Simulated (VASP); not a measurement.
# NaCa3 (I4/mmm) in VASP: single point with PBEsol

Aim: the single point of NaCa3 with PBEsol.

Everything below comes from runs of VASP 6.6.1. Logs are shortened: lines on timing, memory, paths and dates and some standing lists are left out, and cuts for length are marked.

### 1 The cell of the first run

It takes space group I4/mmm (No. 139, tetragonal). Conventional cell: a = 5.426 Å, b = 5.426 Å, c = 11.473 Å, α = 90.00°, β = 90.00°, γ = 90.00°. Na (site symmetry 4/mmm) has 12 Ca at 3.84 to 3.95 Å within 5.0 Å. Ca (site symmetry -4m2) has 8 Ca at 3.84 to 3.95 Å and 4 Na at 3.95 Å within 5.0 Å. Ca (site symmetry 4/mmm) has 4 Na at 3.84 Å and 8 Ca at 3.95 Å within 5.0 Å.

### 2 Single point, PBEsol

INCAR

```
SYSTEM = NaCa3
PREC = Accurate
ENCUT = 500
EDIFF = 1E-6
ISMEAR = -1
SIGMA = 0.15
LREAL = .False.
LASPH = .True.
NELM = 120
ALGO = Normal
ISIF = 2
LWAVE = .False.
LCHARG = .False.
GGA = PS
NBANDS = 26
GGA_COMPAT = .False.
```

KPOINTS

```
Automatic mesh
0
Gamma
  7 7 7
  0 0 0
```

POSCAR

```
NaCa3
1.0
   -2.7130651500      2.7130651500      5.7366346900
    2.7130651500     -2.7130651500      5.7366346900
    2.7130651500      2.7130651500     -5.7366346900
Na Ca
1 3
Direct
    0.0000000000      0.0000000000      0.0000000000
    0.7500000000      0.2500000000      0.5000000000
    0.2500000000      0.7500000000      0.5000000000
    0.5000000000      0.5000000000      0.0000000000
```

Potentials or basis: VASP PAW PBE potentials, release 64 (Na_pv, Ca_sv).

Started as:

```sh
> cat potpaw_PBE.64/Na_pv/POTCAR potpaw_PBE.64/Ca_sv/POTCAR > POTCAR
> mpirun -np 1 vasp_std > vasp.out
```

OUTCAR:

```text
SYSTEM = NaCa3
   PREC = Accurate
   ENCUT = 500
   EDIFF = 1E-6
   ISMEAR = -1
   LREAL = .False.
   LASPH = .True.
   NELM = 120
   ISIF = 2
   GGA = PS

 ion  position               nearest neighbor table
   1  0.000  0.000  0.000-
   2  0.750  0.250  0.500-
   3  0.250  0.750  0.500-
   4  0.500  0.500  0.000-

  LATTYP: Found a body centered tetragonal cell.
 ALAT       =     5.4261303000
 C/A-ratio  =     2.1144478193

  Lattice vectors:

 A1 = (  -2.7130651500,   2.7130651500,   5.7366346900)
 A2 = (   2.7130651500,  -2.7130651500,   5.7366346900)
 A3 = (   2.7130651500,   2.7130651500,  -5.7366346900)

Analysis of symmetry for initial positions (statically):
=====================================================================
 Subroutine PRICEL returns:
 Original cell was already a primitive cell.

 Routine SETGRP: Setting up the symmetry group for a
 body centered tetragonal supercell.

 Subroutine GETGRP returns: Found 16 space group operations
 (whereof 16 operations were pure point group operations)
 out of a pool of 16 trial point group operations.

The static configuration has the point symmetry D_4h.

Analysis of symmetry for dynamics (positions and initial velocities):
=====================================================================
 Subroutine PRICEL returns:
 Original cell was already a primitive cell.

 Routine SETGRP: Setting up the symmetry group for a
 body centered tetragonal supercell.

 Subroutine GETGRP returns: Found 16 space group operations
 (whereof 16 operations were pure point group operations)
 out of a pool of 16 trial point group operations.

The dynamic configuration has the point symmetry D_4h.

 Subroutine INISYM returns: Found 16 space group operations
 (whereof 16 operations are pure point group operations),
 and found     1 'primitive' translations

----------------------------------------------------------------------------------------

                                     Primitive cell

  volume of cell :     168.9031

  direct lattice vectors                    reciprocal lattice vectors
    -2.713065150  2.713065150  5.736634690     0.000000000  0.184293400  0.087159115
     2.713065150 -2.713065150  5.736634690     0.184293400  0.000000000  0.087159115
     2.713065150  2.713065150 -5.736634690     0.184293400  0.184293400  0.000000000

  length of vectors
     6.901479739  6.901479739  6.901479739     0.203864584  0.203864584  0.260630225

  position of ions in fractional coordinates (direct lattice)
     0.000000000  0.000000000  0.000000000
     0.750000000  0.250000000  0.500000000
     0.250000000  0.750000000  0.500000000
     0.500000000  0.500000000  0.000000000

  ion indices of the primitive-cell ions
   primitive index   ion index
                 1           1
                 2           2
                 3           3
                 4           4

----------------------------------------------------------------------------------------

 KPOINTS: Automatic mesh

Automatic generation of k-mesh.
 Grid dimensions read from file:
 generate k-points for:    7    7    7

 Generating k-lattice:

  Cartesian coordinates                     Fractional coordinates (reciprocal lattice)
     0.000000000  0.026327629  0.012451302     0.142857143  0.000000000  0.000000000
     0.026327629  0.000000000  0.012451302     0.000000000  0.142857143  0.000000000
     0.026327629  0.026327629  0.000000000     0.000000000  0.000000000  0.142857143

  Length of vectors
     0.029123512  0.029123512  0.037232889

  Shift w.r.t. Gamma in fractional coordinates (k-lattice)
     0.000000000  0.000000000  0.000000000

 Subroutine IBZKPT returns following result:
 ===========================================

 Found     40 irreducible k-points:

 Following reciprocal coordinates:
            Coordinates               Weight
  0.000000  0.000000  0.000000      1.000000
  0.142857 -0.000000  0.000000      8.000000
  0.285714  0.000000 -0.000000      8.000000
  0.428571  0.000000 -0.000000      8.000000
  0.142857  0.142857  0.000000      8.000000
  0.285714  0.142857 -0.000000     16.000000
[... 16 lines left out ...]
 -0.142857  0.285714  0.142857      8.000000
 -0.428571  0.428571  0.142857      8.000000
 [... further k-points ...]
   k-points           NKPTS =     40   k-points in BZ     NKDIM =     40   number of bands    NBANDS=     26
   number of dos      NEDOS =    301   number of ions     NIONS =      4
   total plane-waves  NPLWV = 125000
   dimension x,y,z NGX =    50 NGY =   50 NGZ =   50
   dimension x,y,z NGXF=   100 NGYF=  100 NGZF=  100
   ions per type =               1   3
   NGX,Y,Z   is equivalent  to a cutoff of  12.04, 12.04, 12.04 a.u.
   NGXF,Y,Z  is equivalent  to a cutoff of  24.09, 24.09, 24.09 a.u.
 SYSTEM =  NaCa3
   PREC   = accura    normal or accurate (medium, high low for compatibility)
   ISTART =      0    job   : 0-new  1-cont  2-samecut
   ICHARG =      2    charge: 1-file 2-atom 10-const
   ISPIN  =      1    spin polarized calculation?
   LNONCOLLINEAR =      F non collinear calculations
   LSORBIT =      F    spin-orbit coupling
   LASPH  =      T    aspherical Exc in radial PAW
   ENCUT  =  500.0 eV  36.75 Ry    6.06 a.u.  12.58 12.58 12.58*2*pi/ulx,y,z
   NELM   =    120;   NELMIN=  2; NELMDL= -5     # of ELM steps
   EDIFF  = 0.1E-05   stopping-criterion for ELM
   LREAL  =      F    real-space projection
   EDIFFG = 0.1E-04   stopping-criterion for IOM
   NSW    =      0    number of steps for IOM
   IBRION =     -1    ionic relax: 0-MD 1-quasi-New 2-CG
   NFREE  =      0    steps in history (QN), initial steepest desc. (CG)
   ISIF   =      2    stress and relaxation
   ISYM   =      2    0-nonsym 1-usesym 2-fastsym
   POTIM  = 0.5000    time-step for ionic-motion
   TEBEG  =    0.0;   TEEND  =   0.0 temperature during run
   PSTRESS=    0.0 pullay stress
   NELECT =      37.0000    total number of electrons
   NUPDOWN=      -1.0000    fix difference up-down
   EMIN   =  10.00;   EMAX   =-10.00  energy-range for DOS
   EFERMI =   0.00;   METHOD = LEGACY
   ISMEAR =    -1;   SIGMA  =   0.15  broadening in eV -4-tet -1-fermi 0-gaus
   EFERMI_NEDOS =   21; number of points for ismear=-14 and -15
   IALGO  =     38    algorithm
   IMIX   =      4    mixing-type and parameters
     AMIX     =   0.40;   BMIX     =  1.00
     AMIX_MAG =   1.60;   BMIX_MAG =  1.00
  volume/ion in A,a.u.               =      42.23       284.95
  Fermi-wavevector in a.u.,A,eV,Ry     =   0.986877  1.864926 13.251060  0.973925
  Thomas-Fermi vector in A             =   2.118290
   LORBIT       =      0    0 simple, 1 ext, 2 COOP (PROOUT), +10 PAW based schemes
   GGA     = PS    functional components
   LHFCALC =     F    Hartree Fock is set to
   AEXX    =    0.0000 exact exchange contribution
   IVDW    =     0    specifies the selected vdW correction
   LEPSILON=     F    determine dielectric tensor
   LRPA    =     F    only Hartree local field effects (RPA)
 non-spin polarized calculation
  energy-cutoff  :      500.00
  volume of cell :      168.90
 maximum number of plane-waves:      4312
   NGX = 25   NGY = 25   NGZ = 25

 number of electron      36.9999996 magnetization

 Free energy of the ion-electron system (eV)
  ---------------------------------------------------
  ext. energy  EPLUGINS =         0.00000000
  ---------------------------------------------------
  free energy    TOTEN  =        -7.64643422 eV

  energy without entropy =       -7.32929501  energy(sigma->0) =       -7.48786461

 E-fermi :   1.4099     XC(G=0):  -7.4341

 val. band max:        1.3829579300   @ k =  -0.2857   0.2857   0.0000
 cond. band min:       1.4219248666   @ k =  -0.4286   0.2857   0.0000
 fundamental gap:      0.0389669367
 Fermi energy:         1.4098624107

 k-point     1 :       0.0000    0.0000    0.0000
  band No.  band energies     occupation
      1     -40.6968      2.00000
      2     -40.6337      2.00000
      3     -40.6225      2.00000
      4     -22.7434      2.00000
      5     -22.7434      2.00000
      6     -22.7349      2.00000
[... 18 lines left out ...]
     25       2.5930      0.00075
     26       3.8910      0.00000

 k-point     2 :       0.1429   -0.0000    0.0000
  band No.  band energies     occupation
      1     -40.6967      2.00000
      2     -40.6332      2.00000
      3     -40.6231      2.00000
      4     -22.7434      2.00000
      5     -22.7433      2.00000
      6     -22.7349      2.00000
[... 18 lines left out ...]
     25       2.6556      0.00049
     26       4.0950      0.00000

 k-point     3 :       0.2857    0.0000   -0.0000
  band No.  band energies     occupation
      1     -40.6966      2.00000
      2     -40.6317      2.00000
      3     -40.6247      2.00000
      4     -22.7434      2.00000
      5     -22.7433      2.00000
      6     -22.7348      2.00000
[... 18 lines left out ...]
     25       2.9594      0.00007
     26       3.7964      0.00000

 k-point     4 :       0.4286    0.0000   -0.0000
  band No.  band energies     occupation
      1     -40.6964      2.00000
      2     -40.6295      2.00000
      3     -40.6270      2.00000
      4     -22.7435      2.00000
      5     -22.7432      2.00000
      6     -22.7348      2.00000
[... 18 lines left out ...]
     25       3.2982      0.00001
     26       3.4941      0.00000

 k-point     5 :       0.1429    0.1429    0.0000
  band No.  band energies     occupation
      1     -40.6966      2.00000
      2     -40.6328      2.00000
      3     -40.6236      2.00000
      4     -22.7435      2.00000
      5     -22.7433      2.00000
      6     -22.7348      2.00000
[... 18 lines left out ...]
     25       2.8635      0.00012
     26       3.9193      0.00000

 k-point     6 :       0.2857    0.1429   -0.0000
  band No.  band energies     occupation
      1     -40.6965      2.00000
      2     -40.6315      2.00000
      3     -40.6251      2.00000
      4     -22.7435      2.00000
      5     -22.7433      2.00000
      6     -22.7348      2.00000
[... 427 lines left out ...]
 k-point    21 :       0.4286    0.2857    0.1429
  band No.  band energies     occupation
      1     -40.6963      2.00000
      2     -40.6286      2.00000
      3     -40.6280      2.00000
      4     -22.7439      2.00000
      5     -22.7437      2.00000
      6     -22.7348      2.00000
[... 18 lines left out ...]
     25       3.4054      0.00000
     26       3.7921      0.00000

 k-point    22 :      -0.2857    0.2857    0.1429
  band No.  band energies     occupation
      1     -40.6964      2.00000
      2     -40.6294      2.00000
      3     -40.6272      2.00000
      4     -22.7435      2.00000
      5     -22.7433      2.00000
      6     -22.7348      2.00000
[... 18 lines left out ...]
     25       3.3819      0.00000
     26       3.6015      0.00000

 k-point    23 :      -0.1429    0.2857    0.1429
  band No.  band energies     occupation
      1     -40.6965      2.00000
      2     -40.6295      2.00000
      3     -40.6270      2.00000
      4     -22.7435      2.00000
      5     -22.7432      2.00000
      6     -22.7348      2.00000
[... 18 lines left out ...]
     25       3.1899      0.00001
     26       3.5341      0.00000

 k-point    24 :      -0.4286    0.4286    0.1429
  band No.  band energies     occupation
      1     -40.6963      2.00000
      2     -40.6291      2.00000
      3     -40.6275      2.00000
      4     -22.7437      2.00000
      5     -22.7436      2.00000
      6     -22.7347      2.00000
[... 18 lines left out ...]
     25       3.4500      0.00000
     26       3.4898      0.00000

 [... further k-points ...]
[... 5 lines left out ...]
  --------------------------------------------------------------------------------------
  -------------------------------------------------------------------------------------
  Total       -0.8380672     -0.8380672     -0.8843178      0.0000000      0.0000000      0.0000000
  in kB       -7.9497197     -7.9497197     -8.3884421      0.0000000      0.0000000      0.0000000
  external PRESSURE =      -8.0959605 kB  Pullay stress =       0.0000000 kB

 VOLUME and BASIS-vectors are now :
 -----------------------------------------------------------------------------
  energy-cutoff  :      500.00
  volume of cell :      168.90
      direct lattice vectors                 reciprocal lattice vectors
    -2.713065150  2.713065150  5.736634690     0.000000000  0.184293400  0.087159115
     2.713065150 -2.713065150  5.736634690     0.184293400  0.000000000  0.087159115
     2.713065150  2.713065150 -5.736634690     0.184293400  0.184293400  0.000000000

 POSITION                                       TOTAL-FORCE (eV/Angst)
 -----------------------------------------------------------------------------------
      0.00000      0.00000      0.00000        -0.000000     -0.000000      0.000000
      0.00000      2.71307      2.86832        -0.000000      0.000000     -0.000000
      2.71307      0.00000      2.86832         0.000000     -0.000000     -0.000000
      0.00000      0.00000      5.73663        -0.000000     -0.000000      0.000000
 -----------------------------------------------------------------------------------
    total drift:                               -0.000000      0.000000     -0.000000

  FREE ENERGIE OF THE ION-ELECTRON SYSTEM (eV)
  ---------------------------------------------------
  free  energy   TOTEN  =        -7.6464342203 eV

  energy  without entropy=       -7.3292950090  energy(sigma->0) =       -7.48786461
```

It took 4.3 min on 1 thread of Intel Xeon Platinum 8259CL at 2.50GHz (Skylake/Cascade Lake), shared host; peak memory 0.41 GiB.

Results:

| Property | Result |
| --- | --- |
| Free energy | -7.6464 eV |
| Pressure | -0.8 GPa |
| Band gap on the k mesh | zero (an odd number of electrons rules out a gap without spin polarisation) |

Caveat: the PAW data sets were made with another functional, which shifts forces and pressure a little.

The gap in the log of VASP goes by the Fermi energy; the results here count the filled bands.